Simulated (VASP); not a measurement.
PIr2, 3 atoms in the cell. The structure is cubic, space group Fm-3m (No. 225). Conventional cell: a = 5.586 Å, b = 5.586 Å, c = 5.586 Å, α = 90.00°, β = 90.00°, γ = 90.00°. P (site symmetry m-3m) has 8 Ir at 2.42 Å as nearest neighbours. Ir (site symmetry -43m) is surrounded by 4 P at 2.42 Å. 

| Property | Result |
| --- | --- |
| Program | VASP 6.6.1 |
| Task | single point |
| Functional | PBE |
| Potentials or basis | VASP PAW PBE potentials, release 64 (P, Ir) |
| Cutoff | 520 eV |
| k mesh | 14 × 14 × 14 |
| Occupations | gaussian, width 0.1 eV |
| Spin | no spin polarisation |
| Dipole correction | no |
| Further INCAR settings | ALGO = Normal; EDIFF = 1e-07; NBANDS = 18 |

Potentials or basis: VASP PAW PBE potentials, release 64 (P, Ir).

The run is started by

```console
$ cat potpaw_PBE.64/P/POTCAR potpaw_PBE.64/Ir/POTCAR > POTCAR
$ mpirun -np 1 vasp_std > vasp.out
```

Hardware: 1 thread of Intel(R) Xeon(R) 6975P-C (Granite Rapids), on a shared host.

Question: How long does it take, and how much memory?

Answer: Wall time 34 s on 1 thread of Intel(R) Xeon(R) 6975P-C (Granite Rapids) (shared host), peak memory 0.22 GiB. Counts: scf iterations 14, k points 104.
